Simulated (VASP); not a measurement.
# CdAg (Pm-3m) in VASP: notebook, part 2 of 2

VASP 6.6.1. The steps go on from the part before.

## 3. Single point, PBEsol (strain +0.050 along x and y, +0.050 along z, atoms carried along)

INCAR reads:

```
ALGO     = Normal         # electronic algorithm
EDIFF    = 1E-7           # SCF threshold, eV
ENCUT    = 520            # plane-wave cutoff, eV
GGA      = PS             # functional
ISIF     = 2              # what is computed and relaxed
ISMEAR   = 0              # smearing method
LASPH    = T              # aspherical terms in the spheres
LCHARG   = F              # write CHGCAR
LREAL    = F              # projectors in reciprocal space
LWAVE    = F              # write WAVECAR
NBANDS   = 18             # bands
NELM     = 80             # most SCF steps
PREC     = Accurate       # precision mode
SIGMA    = 0.15           # smearing width, eV
```

KPOINTS reads:

```
k-points
0
Gamma
  14 14 14
```

POSCAR reads:

```
CdAg
1.0
    3.4965000000      0.0000000000      0.0000000000
    0.0000000000      3.4965000000      0.0000000000
    0.0000000000      0.0000000000      3.4965000000
Cd Ag
1 1
Direct
    0.5000000000      0.5000000000      0.5000000000
    0.0000000000      0.0000000000      0.0000000000
```

Potentials or basis: VASP PAW PBE potentials, release 64 (Cd, Ag).

The run is started by

```
$ cat potpaw_PBE.64/Cd/POTCAR potpaw_PBE.64/Ag/POTCAR > POTCAR
$ mpirun -np 1 vasp_std > vasp.out
```

OUTCAR:

```text
EDIFF = 1E-7
   ENCUT = 520
   GGA = PS
   ISIF = 2
   ISMEAR = 0
   LASPH = T
   LREAL = F
   NELM = 80
   PREC = Accurate

 ion  position               nearest neighbor table
   1  0.500  0.500  0.500-   2 3.03   2 3.03   2 3.03   2 3.03   2 3.03   2 3.03   2 3.03   2 3.03

   2  0.000  0.000  0.000-   1 3.03   1 3.03   1 3.03   1 3.03   1 3.03   1 3.03   1 3.03   1 3.03

  LATTYP: Found a simple cubic cell.
 ALAT       =     3.4965000000

  Lattice vectors:

 A1 = (   3.4965000000,   0.0000000000,   0.0000000000)
 A2 = (   0.0000000000,   3.4965000000,   0.0000000000)
 A3 = (   0.0000000000,   0.0000000000,   3.4965000000)

Analysis of symmetry for initial positions (statically):
=====================================================================
 Subroutine PRICEL returns:
 Original cell was already a primitive cell.

 Routine SETGRP: Setting up the symmetry group for a
 simple cubic supercell.

 Subroutine GETGRP returns: Found 48 space group operations
 (whereof 48 operations were pure point group operations)
 out of a pool of 48 trial point group operations.

The static configuration has the point symmetry O_h .

Analysis of symmetry for dynamics (positions and initial velocities):
=====================================================================
 Subroutine PRICEL returns:
 Original cell was already a primitive cell.

 Routine SETGRP: Setting up the symmetry group for a
 simple cubic supercell.

 Subroutine GETGRP returns: Found 48 space group operations
 (whereof 48 operations were pure point group operations)
 out of a pool of 48 trial point group operations.

The dynamic configuration has the point symmetry O_h .

 Subroutine INISYM returns: Found 48 space group operations
 (whereof 48 operations are pure point group operations),
 and found     1 'primitive' translations
[... 104 lines left out ...]
   TEBEG  =    0.0;   TEEND  =   0.0 temperature during run
   PSTRESS=    0.0 pullay stress
   NELECT =      23.0000    total number of electrons
   NUPDOWN=      -1.0000    fix difference up-down
   EMIN   =  10.00;   EMAX   =-10.00  energy-range for DOS
   EFERMI =   0.00;   METHOD = LEGACY
   ISMEAR =     0;   SIGMA  =   0.15  broadening in eV -4-tet -1-fermi 0-gaus
   EFERMI_NEDOS =   21; number of points for ismear=-14 and -15
   IALGO  =     38    algorithm
   IMIX   =      4    mixing-type and parameters
     AMIX     =   0.40;   BMIX     =  1.00
     AMIX_MAG =   1.60;   BMIX_MAG =  1.00
  volume/ion in A,a.u.               =      21.37       144.23
  Fermi-wavevector in a.u.,A,eV,Ry     =   1.331529  2.516225 24.122708  1.772969
  Thomas-Fermi vector in A             =   2.460533
   LORBIT       =      0    0 simple, 1 ext, 2 COOP (PROOUT), +10 PAW based schemes
   GGA     = PS    functional components
   LHFCALC =     F    Hartree Fock is set to
   AEXX    =    0.0000 exact exchange contribution
   IVDW    =     0    specifies the selected vdW correction
   LEPSILON=     F    determine dielectric tensor
   LRPA    =     F    only Hartree local field effects (RPA)
 non-spin polarized calculation
 Gauss-broadening in eV      SIGMA  =   0.15
  energy-cutoff  :      520.00
  volume of cell :       42.75
 maximum number of plane-waves:      1189
 NGX is ok and might be reduce to    28
   NGX = 13   NGY = 13   NGZ = 13

 number of electron      23.0000013 magnetization

 Free energy of the ion-electron system (eV)
  ---------------------------------------------------
  ext. energy  EPLUGINS =         0.00000000
  ---------------------------------------------------
  free energy    TOTEN  =        -4.42207265 eV

  energy without entropy =       -4.41449494  energy(sigma->0) =       -4.41828379

 E-fermi :   4.2461     XC(G=0): -11.2111

 val. band max:        4.2318579599   @ k =   0.4286   0.2857   0.2857
 cond. band min:       4.2750058896   @ k =   0.4286   0.3571   0.2143
 fundamental gap:      0.0431479297
 Fermi energy:         4.2460659306

 k-point     1 :       0.0000    0.0000    0.0000
  band No.  band energies     occupation
      1      -4.6732      2.00000
      2      -4.6732      2.00000
      3      -4.1912      2.00000
      4      -4.1912      2.00000
      5      -4.1912      2.00000
      6      -3.5546      2.00000
[... 481 lines left out ...]
      5      -4.2203      2.00000
      6      -1.4000      2.00000
[... 10 lines left out ...]
     17      16.4213      0.00000
     18      16.5651      0.00000

 [... further k-points ...]
[... 5 lines left out ...]
  --------------------------------------------------------------------------------------
  -------------------------------------------------------------------------------------
  Total       -2.6243111     -2.6243111     -2.6243111     -0.0000000      0.0000000      0.0000000
  in kB      -98.3615355    -98.3615355    -98.3615355     -0.0000000      0.0000000      0.0000000
  external PRESSURE =     -98.3615355 kB  Pullay stress =       0.0000000 kB

 VOLUME and BASIS-vectors are now :
 -----------------------------------------------------------------------------
  energy-cutoff  :      520.00
  volume of cell :       42.75
      direct lattice vectors                 reciprocal lattice vectors
     3.496500000  0.000000000  0.000000000     0.286000286  0.000000000  0.000000000
     0.000000000  3.496500000  0.000000000     0.000000000  0.286000286  0.000000000
     0.000000000  0.000000000  3.496500000     0.000000000  0.000000000  0.286000286

 POSITION                                       TOTAL-FORCE (eV/Angst)
 -----------------------------------------------------------------------------------
      1.74825      1.74825      1.74825         0.000000      0.000000      0.000000
      0.00000      0.00000      0.00000         0.000000      0.000000      0.000000
 -----------------------------------------------------------------------------------
    total drift:                                0.000000      0.000000      0.000000

  FREE ENERGIE OF THE ION-ELECTRON SYSTEM (eV)
  ---------------------------------------------------
  free  energy   TOTEN  =        -4.4220726493 eV

  energy  without entropy=       -4.4144949370  energy(sigma->0) =       -4.41828379
```

Run time: 51 s. Hardware: 1 thread of Intel Xeon Platinum 8488C (Sapphire Rapids), shared host; peak memory 0.22 GiB.

Results:

- Free energy: -4.4221 eV
- Pressure: -9.8 GPa
- Band gap on the k mesh: none (metal or under the smearing width)

Caveat: the PAW data sets were made with another functional, which shifts forces and pressure a little.

## 4. Single point, PBEsol (strain -0.050 along x and y, -0.025 along z, atoms carried along)

INCAR reads:

```
PREC = Accurate
ENCUT = 520
EDIFF = 1E-6
ISMEAR = 0
SIGMA = 0.15
LREAL = False
LASPH = True
NELM = 60
ALGO = Fast
ISIF = 2
LWAVE = False
LCHARG = True
GGA = PS
LELF = True
LVHAR = True
NBANDS = 18
```

KPOINTS reads:

```
Automatic mesh
0
Gamma
  14 14 14
```

POSCAR reads:

```
CdAg
1.0
    3.1635000000      0.0000000000      0.0000000000
    0.0000000000      3.1635000000      0.0000000000
    0.0000000000      0.0000000000      3.2467500000
Cd Ag
1 1
Direct
    0.5000000000      0.5000000000      0.5000000000
    0.0000000000      0.0000000000      0.0000000000
```

The run is started by

```
$ cat potpaw_PBE.64/Cd/POTCAR potpaw_PBE.64/Ag/POTCAR > POTCAR
$ mpirun -np 1 vasp_std > vasp.out
```

Wall time 47 s (1 thread of Intel Xeon Platinum 8488C (Sapphire Rapids), shared host); peak memory 0.28 GiB.

The run converged. Its results:

| Item | Value |
| --- | --- |
| Free energy | -4.4976 eV |
| Pressure | 14.9 GPa |
| Band gap on the k mesh | none (metal or under the smearing width) |

Stress tensor (GPa, compression positive):
```
14.99  0.00  0.00
 0.00 14.99  0.00
 0.00  0.00 14.76
```

Levels at points of the mesh, in eV from the Fermi level:
```
           k point  band 8  band 9  band 10  band 11  band 12  band 13  band 14  band 15  band 16  band 17
(0.00, 0.00, 0.00)   -5.60   -4.56    -4.56    -4.54     4.74     5.53     5.53    10.96    11.86    12.02
(0.50, 0.00, 0.00)   -5.54   -5.43    -5.01    -4.85    -2.94    11.03    11.24    11.74    11.78    11.99
(0.50, 0.50, 0.00)   -4.64   -4.64    -4.26    -1.83    -1.83     2.20     2.55    11.88    12.00    12.00
(0.00, 0.00, 0.50)   -5.42   -5.42    -5.29    -4.80    -3.22    11.47    11.47    11.75    11.75    12.20
(0.50, 0.00, 0.50)   -4.63   -4.60    -4.33    -2.01    -1.96     1.94     2.28    12.44    12.47    12.50
(0.50, 0.50, 0.50)   -6.48   -4.32    -4.23     2.98     4.40     4.40     4.52     4.65     4.65     4.90
```

Caveat: the PAW data sets were made with another functional, which shifts forces and pressure a little.

## 5. Single point, PBEsol (strain -0.050 along x and y, +0.000 along z, atoms carried along)

INCAR reads:

```
PREC     = Accurate       # precision mode
ENCUT    = 520            # plane-wave cutoff, eV
EDIFF    = 1E-7           # SCF threshold, eV
ISMEAR   = 0              # smearing method
SIGMA    = 0.15           # smearing width, eV
LREAL    = F              # projectors in reciprocal space
LASPH    = T              # aspherical terms in the spheres
NELM     = 80             # most SCF steps
ALGO     = Fast           # electronic algorithm
ISIF     = 2              # what is computed and relaxed
LWAVE    = F              # write WAVECAR
LCHARG   = F              # write CHGCAR
GGA      = PS             # functional
NBANDS   = 18             # bands
```

KPOINTS is that of step 4.

Edit POSCAR of step 4 so:

```diff
@@ -4,3 +4,3 @@
     0.0000000000      3.1635000000      0.0000000000
-    0.0000000000      0.0000000000      3.2467500000
+    0.0000000000      0.0000000000      3.3300000000
 Cd Ag
```

The run is started by

```
$ cat potpaw_PBE.64/Cd/POTCAR potpaw_PBE.64/Ag/POTCAR > POTCAR
$ mpirun -np 1 vasp_std > vasp.out
```

Run time: 63 s. Hardware: 1 thread of Intel Xeon Platinum 8488C (Sapphire Rapids), shared host; peak memory 0.29 GiB.

Results (log left out):

| Item | Value |
| --- | --- |
| Free energy | -4.5641 eV |
| Pressure | 10.8 GPa |
| Band gap on the k mesh | none (metal or under the smearing width) |

Stress tensor (GPa, compression positive):
```
10.69  0.00  0.00
 0.00 10.69  0.00
 0.00  0.00 10.92
```

Levels at points of the mesh, in eV from the Fermi level:
```csv
k point,band 10,band 11,band 12,band 13,band 14,band 15
"(0.00, 0.00, 0.00)",-4.49,-4.46,4.24,5.75,5.75,10.21
"(0.50, 0.00, 0.00)",-4.82,-4.76,-2.80,10.48,10.68,11.26
"(0.50, 0.50, 0.00)",-4.14,-1.62,-1.62,2.25,2.64,11.34
"(0.00, 0.00, 0.50)",-5.26,-4.67,-3.33,11.33,11.33,11.68
"(0.50, 0.00, 0.50)",-4.27,-1.97,-1.86,1.75,2.11,12.51
"(0.50, 0.50, 0.50)",-4.12,2.90,4.32,4.32,4.50,4.50
```

Caveat: the PAW data sets were made with another functional, which shifts forces and pressure a little.

## 6. Summary

```tsv
cell	gap on the mesh (eV)	pressure (GPa)
strain +0.025 along x and y, +0.025 along z, atoms carried along	none	-6.7
strain +0.050 along x and y, +0.050 along z, atoms carried along	none	-9.8
strain -0.050 along x and y, -0.025 along z, atoms carried along	none	14.9
strain -0.050 along x and y, +0.000 along z, atoms carried along	none	10.8
```

Alike in all rows: task single point; level PBEsol; potentials or basis VASP PAW PBE potentials, release 64 (Cd, Ag); no spin polarisation; k mesh 14 × 14 × 14; cutoff (eV) 520; smearing gaussian 0.15 eV.

Caveats: the PAW data sets were made with another functional, which shifts forces and pressure a little.

Absolute energies hang on the potentials; compare differences alone.
